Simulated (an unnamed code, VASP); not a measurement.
**Ca12F23 (Fluorite) in two plane-wave programs**

Aim: how closely do two programs agree when they are given the same cell, functional and k mesh? The structure shown is the end of the VASP relaxation below.

Method: plane waves, with VASP 6.6.1 beside it; single point at PBEsol, in the unnamed code.

**1. Set-up**

The cell holds 35 atoms: 12 Ca and 23 F. Its edges and angles: a = 7.656 Å, b = 7.656 Å, c = 11.484 Å, α = 60.0°, β = 60.0°, γ = 60.0°. It derives from CaF2 (Fluorite). Nearest the centre at fractional (0.250, 0.250, 0.333): F25 at 1.12 Å, Ca8 at 2.01 Å, Ca5 at 2.01 Å, F16 at 2.82 Å, F15 at 2.82 Å, F18 at 2.82 Å, F19 at 2.83 Å, F31 at 3.02 Å. The cell carries charge +1.

**2. VASP: relaxation, PBEsol**

This run makes the geometry at which the two programs are then compared.

Lines of VASP's logs that name or quote its potential files are left out.

Contents of INCAR:

```
SYSTEM = Ca12F23
PREC = Normal
ENCUT = 400
EDIFF = 1E-05
NELM = 120
ISMEAR = 0
SIGMA = 0.05
LREAL = Auto
ALGO = Fast
GGA = PS
NELECT = 256
LORBIT = 11
LWAVE = .FALSE.
LCHARG = .FALSE.
NCORE = 6
IBRION = 2
NSW = 60
ISIF = 2
EDIFFG = -0.05
POTIM = 0.4
MAXMIX = 40
ISYM = 0
```

Contents of POSCAR:

```
Ca12F23
1.0
    0.0000000000      5.4137210120      5.4137210120
    5.4137210120      0.0000000000      5.4137210120
    8.1205815180      8.1205815180      0.0000000000
Ca F
12 23
Direct
   -0.0051221135     -0.0004722591      0.0012579482
   -0.0047162409      0.0021724639      0.3362033948
    0.0009540090      0.0021940744      0.6655592380
   -0.0013572150      0.4987173312      0.0009386735
   -0.0015470789      0.5040070854      0.3318184319
   -0.0101868064      0.5010757745      0.6697027556
    0.5017180313     -0.0054157647      0.0051298068
    0.5018452061     -0.0049510979      0.3335537544
    0.5012743732      0.0006910110      0.6649597138
    0.5009358664      0.4984119639      0.0000604806
    0.4992139329      0.4972749898      0.3330696851
    0.4958932579      0.5000692441      0.6666365496
    0.3721109556      0.3776899133      0.5851283767
    0.3728555807      0.3763001373      0.9170597602
    0.3725949451      0.8731222456      0.2522989256
    0.3704193124      0.8756791975      0.5849329559
    0.3789478022      0.8770639603      0.9130729331
    0.8735181864      0.3685840134      0.2513821231
    0.8762273814      0.3728983094      0.5847306012
    0.8778834470      0.3747031354      0.9153145522
    0.8778039564      0.8729687745      0.2529886578
    0.8757276555      0.8740045120      0.5825379583
    0.8750650213      0.8755776639      0.9165493643
    0.1285571463      0.1193195848      0.0830051772
    0.3807783470      0.3740882725      0.2477184718
    0.1226650272      0.1238910558      0.7519535642
    0.1192172798      0.6265738049      0.0893564495
    0.1237289445      0.6205273863      0.4177282563
    0.1261056511      0.6284245809      0.7481322621
    0.6182916057      0.1318624569      0.0811280314
    0.6303479139      0.1202731225      0.4158342936
    0.6253969544      0.1313578459      0.7471120917
    0.6199904524      0.6313868447      0.0840506307
    0.6238623269      0.6214620093      0.4173670656
    0.6192139448      0.6296922278      0.7514703994
```

Contents of KPOINTS:

```
Automatic mesh
0
Gamma
2 2 1
0 0 0
```

Potentials, in the order of the species: Ca_pv and F (PBE family, release 64).

Started as:

```console
mpirun -np 6 vasp_std
```

Numbers of over 12 decimals in the logs are rounded to 6 here.

The program printed:

```text
[banner, memory and clock lines left out]
running    6 mpi-ranks, on    1 nodes
[...]
|                                                                             |
|           W    W    AA    RRRRR   N    N  II  N    N   GGGG   !!!           |
|           W    W   A  A   R    R  NN   N  II  NN   N  G    G  !!!           |
|           W    W  A    A  R    R  N N  N  II  N N  N  G       !!!           |
|           W WW W  AAAAAA  RRRRR   N  N N  II  N  N N  G  GGG   !            |
|           WW  WW  A    A  R   R   N   NN  II  N   NN  G    G                |
|           W    W  A    A  R    R  N    N  II  N    N   GGGG   !!!           |
|                                                                             |
|     For optimal performance we recommend to set                             |
|       NCORE = 2 up to number-of-cores-per-socket                            |
|     NCORE specifies how many cores store one orbital (NPAR=cpu/NCORE).      |
|     This setting can greatly improve the performance of VASP for DFT.       |
[...]
[... from here on, the cycles between the ionic steps are left out ...]
   6 F= -.21234862E+03 E0= -.21234862E+03  d E =-.645239E-01
[...]
WARNING in EDDRMM: call to ZHEGV failed, returncode =   6  3    127
   7 F= -.21235831E+03 E0= -.21235831E+03  d E =-.742193E-01
   8 F= -.21238515E+03 E0= -.21238515E+03  d E =-.268365E-01
[...]
WARNING in EDDRMM: call to ZHEGV failed, returncode =   8  4     66
[...]
WARNING in EDDRMM: call to ZHEGV failed, returncode =   6  3    107
   9 F= -.21239173E+03 E0= -.21239173E+03  d E =-.334223E-01
[...]
WARNING in EDDRMM: call to ZHEGV failed, returncode =   6  3    114
  10 F= -.21239838E+03 E0= -.21239838E+03  d E =-.664473E-02
[...]
WARNING in EDDRMM: call to ZHEGV failed, returncode =   6  3     69
  11 F= -.21239929E+03 E0= -.21239929E+03  d E =-.755423E-02
[...]
WARNING in EDDRMM: call to ZHEGV failed, returncode =   6  3    103
  12 F= -.21240196E+03 E0= -.21240196E+03  d E =-.267407E-02
 trial-energy change:   -0.002674  1 .order   -0.002650   -0.004215   -0.001086
 step:   3.3234(harm=  3.3234)  dis= 0.01154  next Energy=  -212.402128 (dE=-0.284E-02)
 reached required accuracy - stopping structural energy minimisation
```

From OUTCAR (step 2):

```text
  Total      -32.0134825    -32.0415959    -31.8033564      0.2544329     -0.0091433     -0.0402679
  in kB     -107.7543060   -107.8489331   -107.0470418      0.8563967     -0.0307754     -0.1355380
  external PRESSURE =    -107.5500937 kB  Pullay stress =       0.0000000 kB

 POSITION                                       TOTAL-FORCE (eV/Angst)
 -----------------------------------------------------------------------------------
      8.10192      8.09808      0.03458         0.010047      0.008528     -0.010531
      8.04978      8.04865     10.75854        -0.003985     -0.011525     -0.003278
     10.93252     10.92492     10.71216        -0.003208     -0.003894      0.000500
      2.71321      0.03207      2.68475         0.000245      0.002012     -0.007152
      5.46920      8.04812      8.18782         0.009707     -0.017832      0.016160
      8.11452      5.41416      2.72120         0.006004     -0.000485      0.003894
      0.03760      2.70851      2.68450        -0.002283     -0.004976     -0.002359
      8.04870      5.46927      8.19021        -0.013361     -0.005598      0.001380
      5.42125      8.10701      2.72251        -0.002668      0.010193      0.002049
      2.70593      2.70122      5.39772         0.015044      0.011181     -0.007011
      5.44817      5.44391      5.37398         0.000682      0.007015     -0.006595
      8.11011      8.10181      5.39940        -0.005706     -0.000915      0.008045
      6.76838      6.76246      4.05752         0.005545      0.004253     -0.011254
      9.48372      9.47823      4.07851         0.008529      0.008112      0.009486
[...]
-----------------------------------------------------------------------------------
    total drift:                               -0.008676     -0.003277     -0.003069

  FREE ENERGIE OF THE ION-ELECTRON SYSTEM (eV)
  ---------------------------------------------------
  free  energy   TOTEN  =      -212.4019631936 eV

  energy  without entropy=     -212.4019631936  energy(sigma->0) =     -212.40196319

 reached required accuracy - stopping structural energy minimisation

[... 3 further parts left out ...]
[key lines of the parts left out:]
E-fermi :  -0.6092
```

The cell is charged against a uniform background.

**3. The unnamed code: single point, PBEsol**

The unnamed code runs on its default PAW (the set named soft_2) files.

The same cell, functional, mesh and smearing now go to the unnamed code, which takes its cutoff from its data sets.

Contents of input.yaml:

```yaml
crystal:
  lattice:
    - [0.0, 5.41372101, 5.41372101]
    - [5.41372101, 0.0, 5.41372101]
    - [8.12058152, 8.12058152, 0.0]
  atoms:
    - { symbol: Ca, position: [0.00283954, 0.00354886, 0.99533609] }
    - { symbol: Ca, position: [0.99353173, 0.99374034, 0.32878724] }
    - { symbol: Ca, position: [0.98865135, 0.99005468, 0.68623599] }
    - { symbol: Ca, position: [0.0003328, 0.49558226, 0.00372684] }
    - { symbol: Ca, position: [0.99439413, 0.51802659, 0.32814718] }
    - { symbol: Ca, position: [0.00192467, 0.50072401, 0.66543736] }
    - { symbol: Ca, position: [0.49461423, 0.00125515, 0.00379385] }
    - { symbol: Ca, position: [0.51820062, 0.99466118, 0.32804042] }
    - { symbol: Ca, position: [0.49949591, 0.00339398, 0.66533164] }
    - { symbol: Ca, position: [0.49808686, 0.49895663, 0.00058046] }
    - { symbol: Ca, position: [0.49593684, 0.49672308, 0.33976021] }
    - { symbol: Ca, position: [0.49791089, 0.49944357, 0.66574784] }
    - { symbol: F, position: [0.37419745, 0.37529014, 0.58329076] }
    - { symbol: F, position: [0.37617643, 0.37718938, 0.91640225] }
    - { symbol: F, position: [0.35222167, 0.89632975, 0.26468591] }
    - { symbol: F, position: [0.35061507, 0.89675385, 0.56960538] }
    - { symbol: F, position: [0.38135679, 0.86977133, 0.91559508] }
    - { symbol: F, position: [0.89611332, 0.35281787, 0.26437273] }
    - { symbol: F, position: [0.89530029, 0.35238463, 0.56992755] }
    - { symbol: F, position: [0.86857415, 0.38219286, 0.91581967] }
    - { symbol: F, position: [0.87695442, 0.87730949, 0.24504424] }
    - { symbol: F, position: [0.89533102, 0.8963712, 0.57027821] }
    - { symbol: F, position: [0.86813488, 0.86906545, 0.92467099] }
    - { symbol: F, position: [0.12367113, 0.12436227, 0.08184451] }
    - { symbol: F, position: [0.35339131, 0.353378, 0.26422159] }
    - { symbol: F, position: [0.12465755, 0.12579764, 0.75167769] }
    - { symbol: F, position: [0.12499345, 0.62758056, 0.08224049] }
    - { symbol: F, position: [0.12307392, 0.6262144, 0.41563586] }
    - { symbol: F, position: [0.12391056, 0.62074294, 0.75397828] }
    - { symbol: F, position: [0.62679462, 0.12572978, 0.08218601] }
    - { symbol: F, position: [0.62605048, 0.12346913, 0.41547982] }
    - { symbol: F, position: [0.61944, 0.12547806, 0.75381438] }
    - { symbol: F, position: [0.61552718, 0.61712104, 0.09916627] }
    - { symbol: F, position: [0.62614791, 0.62641281, 0.41522178] }
    - { symbol: F, position: [0.63166189, 0.63335298, 0.73365878] }
total_charge: 1
hamiltonian:
  xc: pbesol
  pseudopotentials: { kind: paw }
kpoints:
  mp_grid: { grid: [2, 2, 1] }
scf:
  occupations: { method: gaussian, width: 0.05 }
  n_extra_bands: 12
output:
  forces: true
  eigenvalues: true
```

Started as:

```console
dft run input.yaml --threads 8 --pin off --max-ram 18432MiB --backend cpu --events-out ev --progress --plain --runs-dir out
```

The program printed:

```text
scf.n_extra_bands = 12 over 140 filled bands (N_el = 280.0): the run solves 152 bands
Engine: dft, aarch64-unknown-linux-gnu
Pseudopotentials: kind: paw
Pseudopotential: Ca, paw, valence charge 10, recommended cutoff 420 eV (normal), Ca.paw
Pseudopotential: F, paw, valence charge 7, recommended cutoff 420 eV (normal), F.paw
Functional definition: PBEsol
  exchange = pbesol_x
  correlation = pbesol_c
Crystal: 35 atoms, lattice volume = 476.002 Å³
Basis set: ecut = 420 eV, 9237 PW (Γ), exchange–correlation on 108×108×160 points (8 copies of the dense FFT grid, shifted against one another)
Bands: 152, of which v1, the nominal top of the filled ones, is band 140 counted from 1 (139 counted from 0)
Symmetry: 1 space group operations
Space group: P1 (ITA 1), of the structure as read, at distance tolerance 7.8e-5 Å
k-points: 4
Non-local potential: Ca, projectors of the file, l = 0: 3, l = 1: 2, l = 2: 2
Non-local potential: F, projectors of the file, l = 0: 2, l = 1: 2, l = 2: 1
PAW form: soft (Blöchl's): semilocal exchange-correlation on the pseudo side does not see the compensation charge
PAW frozen core: Ca, regenerated for the run's functional, and the local potential with it (the file was generated under x = pbe(κ = 0.804, μ = 0.219515), c = pbe(β = 0.066725))
PAW frozen core: F, regenerated for the run's functional, and the local potential with it (the file was generated under x = pbe(κ = 0.804, μ = 0.219515), c = pbe(β = 0.066725))
PAW one-centre angular grid: Ca, 110 points (default); XC on 64 Gauss nodes
PAW one-centre angular grid: F, 110 points (default); XC on 64 Gauss nodes
Initial density: superposition of atomic densities (neutral atoms scaled as one to the charged cell's electrons: chi_scale 0, normalization atom), corrected by the library's trained network
Initial wavefunctions: pseudopotential atomic-orbital guess
Functional: x = pbesol(κ = 0.804, μ = 0.123457), c = pbesol(β = 0.046)
SCF iter   1: F=—  HF=-40015.916101 eV  |F-HF|=—  |Δ(HF+E_count)|=         —  Δρ=5.43e-3  dr2=1.25e-1  ethr=1.77e-3  ⟨swp⟩=10.0  Hψ=3023  notcnv=0
preconditioner: auto → Resta (q_TF=auto, 2.497 Å⁻¹)  ε∞=3.5  [insulator: Δε(μ)=6.669 eV  Ē_g=17.283 eV  σ=0.050 eV  W_gap=1.00  n_scr=108 (ndim 8)  ℏωp=27.2 eV  f_vac=0.118  D(μ)=0.00/eV (n_scr^D=0)  ε∞_Penn≈3.5]
SCF iter   2: F=—  HF=-40015.892306 eV  |F-HF|=—  |Δ(HF+E_count)|=   2.38e-2  Δρ=1.58e-3  dr2=1.58e-2  ethr=4.46e-5  ⟨swp⟩=2.0  Hψ=1132  notcnv=0  defer=15
SCF iter   3: F=—  HF=-40015.891993 eV  |F-HF|=—  |Δ(HF+E_count)|=   3.13e-4  Δρ=7.36e-4  dr2=6.52e-3  ethr=5.65e-6  ⟨swp⟩=2.0  Hψ=1153  notcnv=0  defer=15
SCF iter   4: F=—  HF=-40015.893715 eV  |F-HF|=—  |Δ(HF+E_count)|=   1.72e-3  Δρ=2.98e-4  dr2=4.81e-4  ethr=2.33e-6  ⟨swp⟩=2.0  Hψ=1159  notcnv=0  defer=15
SCF iter   5: F=—  HF=-40015.894094 eV  |F-HF|=—  |Δ(HF+E_count)|=   3.79e-4  Δρ=2.00e-4  dr2=1.34e-4  ethr=1.72e-7  ⟨swp⟩=2.0  Hψ=1108  notcnv=0  defer=15
SCF iter   6: F=—  HF=-40015.894141 eV  |F-HF|=—  |Δ(HF+E_count)|=   4.69e-5  Δρ=6.47e-5  dr2=1.64e-5  ethr=4.80e-8  ⟨swp⟩=2.0  Hψ=1105  notcnv=0  defer=15
SCF iter   7: F=—  HF=-40015.894179 eV  |F-HF|=—  |Δ(HF+E_count)|=   3.82e-5  Δρ=1.63e-5  dr2=1.30e-6  ethr=5.86e-9  ⟨swp⟩=2.0  Hψ=1138  notcnv=0  defer=15
SCF iter   8: F=—  HF=-40015.894181 eV  |F-HF|=—  |Δ(HF+E_count)|=   2.36e-6  Δρ=1.00e-5  dr2=3.23e-7  ethr=4.63e-10  ⟨swp⟩=2.0  Hψ=1105  notcnv=0  defer=15
SCF iter   9: F=-40015.894182 eV  HF=-40015.894181 eV  |F-HF|=2.27e-8  |Δ(HF+E_count)|=   1.23e-7  Δρ=2.86e-6  dr2=3.52e-8  ethr=3.57e-11  ⟨swp⟩=11.2  Hψ=2727  notcnv=0
SCF 1 converged in 9 iterations: F = -40015.894182 eV  dr2 = 3.52e-8
  greatest PAW one-centre occupation: 0.996 electrons in one spin orbital (limit 2), on the Ca atom at site 1 (counted from 0), in its partial waves of l = 0
SCF converged after 9 iterations
Free energy (F): -40015.894182 eV
Harris-Foulkes:  -40015.894181 eV  (|F-HF|=2.27e-8)
Internal energy: -40015.894182 eV  (E = F + TS)
E sigma→0 (E₀):  -40015.894182 eV
Fermi energy:    6.673555 eV
--- Per-component energies (eV) ---
  E_band       = -2194.947112
  E_kinetic    = 8094.695923
  E_local      = -21136.472315  (includes V_loc(G=0)·N_el)
  E_nonlocal   = 2467.556411
  E_hartree    = 7532.221374
  E_xc         = -3450.809859
  E_vxc        = -4392.892229  (∫ρ·V_xc dr)
  E_paw        = -14496.117031  (= ΣΔE_a)
  E_vpaw       = -2292.331364  (= ΣTr[D̂ρ^β])
  E_aug_tail   = 0.046473  (compensation charges beyond the density's cutoff)
  E_ewald      = -19029.416869
  E_core_change = 2.401712  (= ΣΔE_core)
  E_smearing   = -0.000000  (= −TS)
  E_closure    = 0.000000  (closes the sum)
  E_deformation_potential = 15.288927  (in the stress; not in F)
  Σ components = -40015.894182   (vs F -40015.894182, Δ=0.00e0)
--- Forces (eV/Å), atoms counted from 1 ---
  atom   1  Ca     0.01050335     0.00943003    -0.01167844
  atom   2  Ca     0.00364711    -0.00514879    -0.00162109
  atom   3  Ca    -0.00905787    -0.01029323     0.00695200
  atom   4  Ca    -0.00055468     0.00235320    -0.00639839
  atom   5  Ca     0.00716402    -0.01141522     0.01076751
  atom   6  Ca     0.00785435    -0.00229036     0.00413088
  atom   7  Ca    -0.00201966    -0.00481812    -0.00197523
  atom   8  Ca    -0.00658643    -0.00867273    -0.00654697
  atom   9  Ca    -0.00451548     0.01206805     0.00260115
  atom  10  Ca     0.01654678     0.01209554    -0.00846183
  atom  11  Ca    -0.00141809     0.00497164    -0.00658215
  atom  12  Ca    -0.00396120     0.00049469     0.00882447
  atom  13  F      0.00635553     0.00309133    -0.01166611
  atom  14  F      0.00746369     0.00551276     0.00815407
  atom  15  F     -0.01743364    -0.00973287     0.00439132
  atom  16  F      0.01224017     0.00076864    -0.00083774
  atom  17  F     -0.01787012     0.01248194     0.00032890
  atom  18  F     -0.00907500    -0.01760755    -0.00571468
  atom  19  F     -0.00744048     0.01739166    -0.00812272
  atom  20  F      0.01032019    -0.01908539     0.00665861
  atom  21  F      0.00553623     0.01687887     0.01179668
  atom  22  F     -0.00299361    -0.00086184    -0.00584533
  atom  23  F      0.00219580     0.00170910    -0.02513640
  atom  24  F     -0.00754746    -0.00940459    -0.00248649
[...]
atom  28  F      0.01376123     0.00851445     0.00122763
  atom  29  F     -0.00257856    -0.00239227     0.00173658
  atom  30  F     -0.01481588     0.02083621     0.00404599
  atom  31  F      0.02243049     0.01290901    -0.00024871
  atom  32  F     -0.00517597     0.00550771     0.00008227
  atom  33  F     -0.02621831    -0.01456727     0.01738849
  atom  34  F     -0.00037261    -0.00411565    -0.01660830
  atom  35  F     -0.01560678    -0.00819570     0.01482023
  max |Σ_I F_I| component: 2.38e-5 eV/Å
--- Band table (eV) ---
  k-point 0: bands = [... 136 lower, 3.0788, 3.1166, 3.1409, 3.2812, 10.0659, 11.4403, 11.4831, 11.5598, ... 8 higher]
  k-point 1: bands = [... 136 lower, 3.0959, 3.1383, 3.1556, 3.1829, 10.7026, 11.6094, 11.6929, 11.7375, ... 8 higher]
  k-point 2: bands = [... 136 lower, 3.0958, 3.1376, 3.1566, 3.1829, 10.7017, 11.6087, 11.6931, 11.7373, ... 8 higher]
  k-point 3: bands = [... 136 lower, 3.1054, 3.1209, 3.1323, 3.1853, 10.7353, 11.6202, 11.6628, 11.7504, ... 8 higher]
```

Elapsed: 5.9 s, on 8 threads of Arm Neoverse N1, shared host; peak memory 1.6 GiB.

**4. Differences**

Known differences besides the potentials themselves: the data sets hold 280 valence electrons in the unnamed code (default PAW (the set named soft_2) files) and 256 in VASP; the cutoff is 420 eV in the unnamed code and 400 eV in VASP (PREC = Normal, projectors in real space); the unnamed code makes its cores anew for this functional, VASP keeps those of its PBE data sets; VASP leaves aspherical gradient terms in its spheres out (LASPH is not set), the unnamed code keeps them. Total energies have different zeros and are not compared.

Both answers:

```
              quantity  unnamed  VASP  difference
gap on the k mesh (eV)   6.785  6.787      -0.002
```

At this near-relaxed geometry the largest component of a force difference is 13 meV/Å. A gap on the mesh is an upper bound, since the band edges may lie between its points. VASP's last cycles still show a density residual of 3e-03, so its state may not be settled.

**5. Summary of results**

- difference in gap on the k mesh (single point, PBEsol): -0.0024 eV

In words: The difference in gap on the k mesh is -0.0024 eV (single point, PBEsol), within the 0.08 eV picked in this series as the mark of a large difference. How closely two codes agree says nothing of how well the functional describes the real material.

[Lines on the potential files, build, host, timing and source positions are cut from VASP's logs without a mark.]

[Logs are printed without paths, hosts, clocks, repeated set-up lines and the standing remarks that a program may print on its own settings, such as how far it seeks lower states.]

[Hosts, paths, dates, database ids (printed as entryN), source tags and the programs' standing remarks are cut or masked in the printed files.]
